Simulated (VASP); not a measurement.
Wanted: the native input for a VASP 6.6.1 run.

```yaml
Task: single point
Functional: PBE
Potentials_or_basis: VASP PAW PBE potentials, release 64 (In_d, Co, N)
Cutoff: 520 eV
k_mesh: 2 × 2 × 1
Occupations: methfessel-paxton, width 0.008 eV
Spin: no spin polarisation
Dipole_correction: no
Further_INCAR_settings: ALGO = Fast; EDIFF = 1e-06; NBANDS = 28
```

The structure of InCo2N2 lies in POSCAR:

```
InCo2N2
1.0
    2.7259591304     -1.5805455775      0.0000000000
    2.7259591304      1.5805455775      0.0000000000
   -1.9522687403      0.0000000000      7.5446777696
In Co N
1 2 2
Direct
    0.8580000000      1.2780000000      1.2450000000
    0.7306610000      1.1506610000      0.8531050000
    0.9853390000      1.4053390000      1.6368950000
    0.6353840000      1.0553840000      1.5899930000
    1.0806160000      1.5006160000      0.9000070000
```

The cell comes from a database or a generator and needn't be the stable form of this composition.

The input as run:

INCAR

```
SYSTEM = InCo2N2
ALGO = Fast ; EDIFF = 1E-6
ENCUT = 520 ; GGA = PE
ISIF = 2 ; ISMEAR = 1
LASPH = .TRUE. ; LCHARG = .TRUE.
LELF = .TRUE. ; LREAL = .FALSE.
LVHAR = .TRUE. ; LWAVE = .FALSE.
NBANDS = 28 ; NELM = 100
PREC = Accurate ; SIGMA = 0.008
```

KPOINTS

```
k-points
0
G
  2 2 1
  0 0 0
```

Potentials or basis: VASP PAW PBE potentials, release 64 (In_d, Co, N).

The run is started by

```bash
$ cat potpaw_PBE.64/In_d/POTCAR potpaw_PBE.64/Co/POTCAR potpaw_PBE.64/N/POTCAR > POTCAR
$ mpirun -np 1 vasp_std > vasp.out
```

It gave:

The pressure is -6.8 GPa and the largest force is 1.676 eV/Å. The band gap on the k mesh is none (metal or under the smearing width).

Caveat: the k mesh is coarse (spacing up to 1.16 Å⁻¹), so the values aren't converged; the run has no spin polarisation; forces of over 1 eV/Å show positions far from the minimum, so gaps and moduli don't describe the material at rest.

It took 17 s on 1 thread of Intel(R) Xeon(R) Platinum 8488C (Sapphire Rapids), with other jobs on the host, peak memory 0.17 GiB.
